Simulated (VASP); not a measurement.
# LaHg2 (P-3m1) in VASP: notebook

Runs on LaHg2. Level: PBEsol. Tasks: single point.

Program: VASP 6.6.1. These are calculated values, not measurements. Logs are shortened: lines on timing, memory, paths and dates and some standing lists are left out, and cuts for length are marked.

### Step 1. The cell of the first run

Symmetry: P-3m1, No. 164, trigonal system. The conventional cell has a = 4.861 Å, b = 4.861 Å, c = 3.650 Å, α = 90.00°, β = 90.00°, γ = 120.00°. Within 4.3 Å of La (site symmetry -3m) lie 12 Hg at 3.25 to 3.45 Å and 2 La at 3.65 Å. Hg (site symmetry 3m) has 5 Hg at 2.83 to 3.65 Å and 6 La at 3.25 to 3.45 Å within 3.7 Å.

### Step 2. Single point, PBEsol (equal xx and yy strain of -2 %)

INCAR reads:

```
ALGO = Normal
EDIFF = 1E-7
ENCUT = 520
GGA = PS
ISIF = 2
ISMEAR = -1
LASPH = T
LCHARG = F
LREAL = F
LWAVE = F
NBANDS = 24
NELM = 80
PREC = Accurate
SIGMA = 0.03
```

KPOINTS reads:

```
k-points
0
Gamma
  10 10 11
```

POSCAR reads:

```
LaHg2
1.0
    4.8608016963      0.0000000000      0.0000000000
   -2.4304008481      4.2095777517      0.0000000000
    0.0000000000      0.0000000000      3.6500000000
La Hg
1 2
Direct
    0.0000000000      0.0000000000      0.0000000000
    0.3333333333      0.6666666667      0.4500000000
    0.6666666667      0.3333333333      0.5500000000
```

Potentials or basis: VASP PAW PBE potentials, release 64 (La, Hg).

Command:

```bash
$ cat potpaw_PBE.64/La/POTCAR potpaw_PBE.64/Hg/POTCAR > POTCAR
$ mpirun -np 1 vasp_std > vasp.out
```

OUTCAR:

```text
EDIFF = 1E-7
   ENCUT = 520
   GGA = PS
   ISIF = 2
   ISMEAR = -1
   LASPH = T
   LREAL = F
   NELM = 80
   PREC = Accurate

 ion  position               nearest neighbor table
   1  0.000  0.000  0.000-   2 3.25   3 3.25   2 3.25   3 3.25   3 3.25   2 3.25   3 3.45   2 3.45
                             2 3.45   3 3.45   3 3.45   2 3.45
   2  0.333  0.667  0.450-   3 2.83   3 2.83   3 2.83   1 3.25   1 3.25   1 3.25   1 3.45   1 3.45
                             1 3.45
   3  0.667  0.333  0.550-   2 2.83   2 2.83   2 2.83   1 3.25   1 3.25   1 3.25   1 3.45   1 3.45
                             1 3.45

  LATTYP: Found a hexagonal cell.
 ALAT       =     4.8608016963
 C/A-ratio  =     0.7509049387

  Lattice vectors:

 A1 = (   4.8608016963,   0.0000000000,   0.0000000000)
 A2 = (  -2.4304008481,   4.2095777517,   0.0000000000)
 A3 = (   0.0000000000,   0.0000000000,   3.6500000000)

Analysis of symmetry for initial positions (statically):
=====================================================================
 Subroutine PRICEL returns:
 Original cell was already a primitive cell.

 Routine SETGRP: Setting up the symmetry group for a
 hexagonal supercell.

 Subroutine GETGRP returns: Found 12 space group operations
 (whereof 12 operations were pure point group operations)
 out of a pool of 24 trial point group operations.

The static configuration has the point symmetry D_3d.

Analysis of symmetry for dynamics (positions and initial velocities):
=====================================================================
 Subroutine PRICEL returns:
 Original cell was already a primitive cell.

 Routine SETGRP: Setting up the symmetry group for a
 hexagonal supercell.

 Subroutine GETGRP returns: Found 12 space group operations
 (whereof 12 operations were pure point group operations)
 out of a pool of 24 trial point group operations.

The dynamic configuration has the point symmetry D_3d.

 Subroutine INISYM returns: Found 12 space group operations
 (whereof 12 operations are pure point group operations),
 and found     1 'primitive' translations

----------------------------------------------------------------------------------------

                                     Primitive cell

  volume of cell :      74.6860

  direct lattice vectors                    reciprocal lattice vectors
     4.860801696  0.000000000  0.000000000     0.205727380  0.118776758  0.000000000
    -2.430400848  4.209577752  0.000000000     0.000000000  0.237553517  0.000000000
     0.000000000  0.000000000  3.650000000     0.000000000  0.000000000  0.273972603

  length of vectors
     4.860801696  4.860801696  3.650000000     0.237553517  0.237553517  0.273972603

  position of ions in fractional coordinates (direct lattice)
     0.000000000  0.000000000  0.000000000
     0.333333333  0.666666667  0.450000000
     0.666666667  0.333333333  0.550000000

  ion indices of the primitive-cell ions
   primitive index   ion index
                 1           1
                 2           2
                 3           3

----------------------------------------------------------------------------------------

 KPOINTS: k-points

Automatic generation of k-mesh.
 Grid dimensions read from file:
 generate k-points for:   10   10   11

 Generating k-lattice:

  Cartesian coordinates                     Fractional coordinates (reciprocal lattice)
     0.020572738  0.011877676  0.000000000     0.100000000  0.000000000  0.000000000
     0.000000000  0.023755352  0.000000000     0.000000000  0.100000000  0.000000000
     0.000000000  0.000000000  0.024906600     0.000000000  0.000000000  0.090909091

  Length of vectors
     0.023755352  0.023755352  0.024906600

  Shift w.r.t. Gamma in fractional coordinates (k-lattice)
     0.000000000  0.000000000  0.000000000

 Subroutine IBZKPT returns following result:
 ===========================================

 Found    124 irreducible k-points:

 Following reciprocal coordinates:
            Coordinates               Weight
  0.000000  0.000000  0.000000      1.000000
  0.100000  0.000000  0.000000      6.000000
  0.200000  0.000000  0.000000      6.000000
  0.300000 -0.000000  0.000000      6.000000
  0.400000 -0.000000  0.000000      6.000000
  0.500000 -0.000000  0.000000      3.000000
[... 16 lines left out ...]
  0.000000  0.400000  0.090909      6.000000
  0.500000 -0.000000  0.090909      6.000000
 [... further k-points ...]
   k-points           NKPTS =    124   k-points in BZ     NKDIM =    124   number of bands    NBANDS=     24
   number of dos      NEDOS =    301   number of ions     NIONS =      3
   total plane-waves  NPLWV =  36288
   dimension x,y,z NGX =    36 NGY =   36 NGZ =   28
   dimension x,y,z NGXF=    72 NGYF=   72 NGZF=   56
   ions per type =               1   2
   NGX,Y,Z   is equivalent  to a cutoff of  12.31, 12.31, 12.75 a.u.
   NGXF,Y,Z  is equivalent  to a cutoff of  24.62, 24.62, 25.51 a.u.
 SYSTEM =  unknown system
   PREC   = accura    normal or accurate (medium, high low for compatibility)
   ISTART =      0    job   : 0-new  1-cont  2-samecut
   ICHARG =      2    charge: 1-file 2-atom 10-const
   ISPIN  =      1    spin polarized calculation?
   LNONCOLLINEAR =      F non collinear calculations
   LSORBIT =      F    spin-orbit coupling
   LASPH  =      T    aspherical Exc in radial PAW
   ENCUT  =  520.0 eV  38.22 Ry    6.18 a.u.   9.04  9.04  6.79*2*pi/ulx,y,z
   NELM   =     80;   NELMIN=  2; NELMDL= -5     # of ELM steps
   EDIFF  = 0.1E-06   stopping-criterion for ELM
   LREAL  =      F    real-space projection
   EDIFFG = 0.1E-05   stopping-criterion for IOM
   NSW    =      0    number of steps for IOM
   IBRION =     -1    ionic relax: 0-MD 1-quasi-New 2-CG
   NFREE  =      0    steps in history (QN), initial steepest desc. (CG)
   ISIF   =      2    stress and relaxation
   ISYM   =      2    0-nonsym 1-usesym 2-fastsym
   POTIM  = 0.5000    time-step for ionic-motion
   TEBEG  =    0.0;   TEEND  =   0.0 temperature during run
   PSTRESS=    0.0 pullay stress
   NELECT =      35.0000    total number of electrons
   NUPDOWN=      -1.0000    fix difference up-down
   EMIN   =  10.00;   EMAX   =-10.00  energy-range for DOS
   EFERMI =   0.00;   METHOD = LEGACY
   ISMEAR =    -1;   SIGMA  =   0.03  broadening in eV -4-tet -1-fermi 0-gaus
   EFERMI_NEDOS =   21; number of points for ismear=-14 and -15
   IALGO  =     38    algorithm
   IMIX   =      4    mixing-type and parameters
     AMIX     =   0.40;   BMIX     =  1.00
     AMIX_MAG =   1.60;   BMIX_MAG =  1.00
  volume/ion in A,a.u.               =      24.90       168.00
  Fermi-wavevector in a.u.,A,eV,Ry     =   1.271602  2.402979 22.000222  1.616971
  Thomas-Fermi vector in A             =   2.404526
   LORBIT       =      0    0 simple, 1 ext, 2 COOP (PROOUT), +10 PAW based schemes
   GGA     = PS    functional components
   LHFCALC =     F    Hartree Fock is set to
   AEXX    =    0.0000 exact exchange contribution
   IVDW    =     0    specifies the selected vdW correction
   LEPSILON=     F    determine dielectric tensor
   LRPA    =     F    only Hartree local field effects (RPA)
 non-spin polarized calculation
  energy-cutoff  :      520.00
  volume of cell :       74.69
 maximum number of plane-waves:      2047
   NGX = 19   NGY = 19   NGZ = 13

 number of electron      34.9999996 magnetization

 Free energy of the ion-electron system (eV)
  ---------------------------------------------------
  ext. energy  EPLUGINS =         0.00000000
  ---------------------------------------------------
  free energy    TOTEN  =        -8.13403625 eV

  energy without entropy =       -8.12678692  energy(sigma->0) =       -8.13041159

 E-fermi :   6.1275     XC(G=0): -11.0279

 val. band max:        6.1257088090   @ k =   0.5000  -0.0000   0.3636
 cond. band min:       6.1347221886   @ k =   0.0000   0.1000   0.0909
 fundamental gap:      0.0090133797
 Fermi energy:         6.1274787218

 k-point     1 :       0.0000    0.0000    0.0000
  band No.  band energies     occupation
      1     -26.7801      2.00000
      2     -10.5318      2.00000
      3     -10.5318      2.00000
      4     -10.0881      2.00000
      5      -2.5980      2.00000
      6      -1.6803      2.00000
[... 16 lines left out ...]
     23       8.1726      0.00000
     24       8.2041      0.00000

 k-point     2 :       0.1000    0.0000    0.0000
  band No.  band energies     occupation
      1     -26.7794      2.00000
      2     -10.5495      2.00000
      3     -10.5332      2.00000
      4     -10.0886      2.00000
      5      -2.5015      2.00000
      6      -1.7659      2.00000
[... 16 lines left out ...]
     23       8.1743      0.00000
     24       8.1976      0.00000

 k-point     3 :       0.2000    0.0000    0.0000
  band No.  band energies     occupation
      1     -26.7776      2.00000
      2     -10.5941      2.00000
      3     -10.5366      2.00000
      4     -10.0899      2.00000
      5      -2.2827      2.00000
      6      -1.9229      2.00000
[... 16 lines left out ...]
     23       8.1674      0.00000
     24       8.1810      0.00000

 k-point     4 :       0.3000   -0.0000    0.0000
  band No.  band energies     occupation
      1     -26.7753      2.00000
      2     -10.6463      2.00000
      3     -10.5408      2.00000
      4     -10.0914      2.00000
      5      -2.1657      2.00000
      6      -2.0295      2.00000
[... 16 lines left out ...]
     23       8.1513      0.00000
     24       8.1941      0.00000

 k-point     5 :       0.4000   -0.0000    0.0000
  band No.  band energies     occupation
      1     -26.7735      2.00000
      2     -10.6864      2.00000
      3     -10.5443      2.00000
      4     -10.0926      2.00000
      5      -2.2828      2.00000
      6      -2.0470      2.00000
[... 451 lines left out ...]
 k-point    22 :       0.4000   -0.0000    0.0909
  band No.  band energies     occupation
      1     -26.7664      2.00000
      2     -10.6715      2.00000
      3     -10.5355      2.00000
      4     -10.1796      2.00000
      5      -2.2687      2.00000
      6      -2.0411      2.00000
[... 16 lines left out ...]
     23       8.1330      0.00000
     24       8.1615      0.00000

 k-point    23 :       0.0000    0.4000    0.0909
  band No.  band energies     occupation
      1     -26.7664      2.00000
      2     -10.6705      2.00000
      3     -10.5357      2.00000
      4     -10.1791      2.00000
      5      -2.2814      2.00000
      6      -2.0662      2.00000
[... 16 lines left out ...]
     23       8.1581      0.00000
     24       8.2372      0.00000

 k-point    24 :       0.5000   -0.0000    0.0909
  band No.  band energies     occupation
      1     -26.7657      2.00000
      2     -10.6853      2.00000
      3     -10.5371      2.00000
      4     -10.1792      2.00000
      5      -2.3224      2.00000
      6      -2.0740      2.00000
[... 16 lines left out ...]
     23       8.1205      0.00000
     24       8.1585      0.00000

 [... further k-points ...]
[... 5 lines left out ...]
  --------------------------------------------------------------------------------------
  -------------------------------------------------------------------------------------
  Total        1.9683665      1.9683665      0.1202648      0.0000000      0.0000000     -0.0000000
  in kB       42.2257365     42.2257365      2.5799409      0.0000000      0.0000000     -0.0000000
  external PRESSURE =      29.0104713 kB  Pullay stress =       0.0000000 kB

 VOLUME and BASIS-vectors are now :
 -----------------------------------------------------------------------------
  energy-cutoff  :      520.00
  volume of cell :       74.69
      direct lattice vectors                 reciprocal lattice vectors
     4.860801696  0.000000000  0.000000000     0.205727380  0.118776758  0.000000000
    -2.430400848  4.209577752  0.000000000     0.000000000  0.237553517  0.000000000
     0.000000000  0.000000000  3.650000000     0.000000000  0.000000000  0.273972603

 POSITION                                       TOTAL-FORCE (eV/Angst)
 -----------------------------------------------------------------------------------
      0.00000      0.00000      0.00000        -0.000000      0.000000      0.000000
     -0.00000      2.80639      1.64250        -0.000000      0.000000      0.293717
      2.43040      1.40319      2.00750         0.000000     -0.000000     -0.293717
 -----------------------------------------------------------------------------------
    total drift:                               -0.000000      0.000000     -0.000000

  FREE ENERGIE OF THE ION-ELECTRON SYSTEM (eV)
  ---------------------------------------------------
  free  energy   TOTEN  =        -8.1340362550 eV

  energy  without entropy=       -8.1267869246  energy(sigma->0) =       -8.13041159
```

Run time: 2.6 min. Hardware: 1 thread of AMD EPYC 9R45 (Zen 5), shared host; peak memory 0.34 GiB.

Results:

| Item | Value |
| --- | --- |
| Free energy | -8.1340 eV |
| Pressure | 2.9 GPa |
| Largest force | 0.294 eV/Å |
| Band gap on the k mesh | zero (an odd number of electrons rules out a gap without spin polarisation) |

Forces on the atoms (eV/Å):
```
La   0.000  0.000  0.000
Hg   0.000  0.000  0.294
Hg   0.000  0.000 -0.294
```

Levels at points of the mesh, in eV from the Fermi level:
| k point | band 15 | band 16 | band 17 | band 18 | band 19 | band 20 |
| --- | --- | --- | --- | --- | --- | --- |
| (0.00, 0.00, 0.00) | -6.81 | -1.01 | -1.01 | -0.28 | -0.17 | 1.74 |
| (0.50, 0.00, 0.00) | -5.36 | -5.07 | -0.40 | 0.03 | 1.71 | 1.80 |

Caveat: the cell differs from its parent crystal (equal xx and yy strain of -2 %); the PAW data sets were made with another functional, which shifts forces and pressure a little; spin-orbit coupling is left out, which moves the levels of the heavy elements.

### Step 3. Single point, PBEsol (equal xx and yy strain of -1 %)

INCAR reads:

```
  PREC = Accurate
  ENCUT = 520
  EDIFF = 1E-6
  ISMEAR = -1
  SIGMA = 0.03
  LREAL = F
  LASPH = T
  NELM = 60
  ALGO = Normal
  ISIF = 2
  LWAVE = F
  LCHARG = F
  GGA = PS
  NBANDS = 24
```

KPOINTS reads:

```
regular mesh
0
Gamma
  10 10 11
```

POSCAR reads:

```
LaHg2
1.0
    4.9104017136      0.0000000000      0.0000000000
   -2.4552008568      4.2525326267      0.0000000000
    0.0000000000      0.0000000000      3.6500000000
La Hg
1 2
Direct
    0.0000000000      0.0000000000      0.0000000000
    0.3333333333      0.6666666667      0.4500000000
    0.6666666667      0.3333333333      0.5500000000
```

Potentials or basis: VASP PAW PBE potentials, release 64 (La, Hg).

Command:

```bash
$ cat potpaw_PBE.64/La/POTCAR potpaw_PBE.64/Hg/POTCAR > POTCAR
$ mpirun -np 1 vasp_std > vasp.out
```

OUTCAR:

```text
PREC = Accurate
   ENCUT = 520
   EDIFF = 1E-6
   ISMEAR = -1
   LREAL = F
   LASPH = T
   NELM = 60
   ISIF = 2
   GGA = PS

 ion  position               nearest neighbor table
   1  0.000  0.000  0.000-   2 3.28   3 3.28   2 3.28   3 3.28   3 3.28   2 3.28   3 3.47   2 3.47
                             2 3.47   3 3.47   3 3.47   2 3.47
   2  0.333  0.667  0.450-   3 2.86   3 2.86   3 2.86   1 3.28   1 3.28   1 3.28   1 3.47   1 3.47
                             1 3.47
   3  0.667  0.333  0.550-   2 2.86   2 2.86   2 2.86   1 3.28   1 3.28   1 3.28   1 3.47   1 3.47
                             1 3.47

  LATTYP: Found a hexagonal cell.
[... 838 lines left out ...]
     24       7.9008      0.00000

 [... further k-points ...]
[... 5 lines left out ...]
  --------------------------------------------------------------------------------------
  -------------------------------------------------------------------------------------
  Total        0.9266055      0.9266055     -0.3409082     -0.0000000      0.0000000      0.0000000
  in kB       19.4781589     19.4781589     -7.1662264     -0.0000000      0.0000000      0.0000000
  external PRESSURE =      10.5966971 kB  Pullay stress =       0.0000000 kB

 VOLUME and BASIS-vectors are now :
 -----------------------------------------------------------------------------
  energy-cutoff  :      520.00
  volume of cell :       76.22
      direct lattice vectors                 reciprocal lattice vectors
     4.910401714  0.000000000  0.000000000     0.203649326  0.117576993  0.000000000
    -2.455200857  4.252532627  0.000000000     0.000000000  0.235153987  0.000000000
     0.000000000  0.000000000  3.650000000     0.000000000  0.000000000  0.273972603

 POSITION                                       TOTAL-FORCE (eV/Angst)
 -----------------------------------------------------------------------------------
      0.00000      0.00000      0.00000        -0.000000      0.000000      0.000000
     -0.00000      2.83502      1.64250        -0.000000     -0.000000      0.286344
      2.45520      1.41751      2.00750         0.000000      0.000000     -0.286344
 -----------------------------------------------------------------------------------
    total drift:                                0.000000     -0.000000      0.000000

  FREE ENERGIE OF THE ION-ELECTRON SYSTEM (eV)
  ---------------------------------------------------
  free  energy   TOTEN  =        -8.1639160344 eV

  energy  without entropy=       -8.1566439366  energy(sigma->0) =       -8.16027999
```

stdout:

```text
POSCAR found type information on POSCAR LaHg
 POSCAR found :  2 types and       3 ions
 scaLAPACK will be used
 -----------------------------------------------------------------------------
|                                                                             |
|                                                                             |
|     You enforced a specific xc type in the INCAR file but a different       |
|     I HOPE YOU KNOW WHAT YOU ARE DOING!                                     |
|                                                                             |
 -----------------------------------------------------------------------------

 LDA part: xc-table for (Slater+PW92), standard interpolation
 POSCAR, INCAR and KPOINTS ok, starting setup
 FFT: planning ... GRIDC
 FFT: planning ... GRID_SOFT
 FFT: planning ... GRID
 WAVECAR not read
 entering main loop
```

It took 2.8 min on 1 thread of AMD EPYC 9R45 (Zen 5), shared host; peak memory 0.36 GiB.

What came out:

```
Free energy            : -8.1639 eV
Pressure               : 1.1 GPa
Largest force          : 0.286 eV/Å
Band gap on the k mesh : zero (an odd number of electrons rules out a gap without spin polarisation)
```

Forces in eV/Å, atoms in the order of the input:
```
La   0.000  0.000  0.000
Hg   0.000  0.000  0.286
Hg   0.000  0.000 -0.286
```

Caveat: the cell differs from its parent crystal (equal xx and yy strain of -1 %); the PAW data sets were made with another functional, which shifts forces and pressure a little; spin-orbit coupling is left out, which moves the levels of the heavy elements.

(Continued in part 2 of 2.)
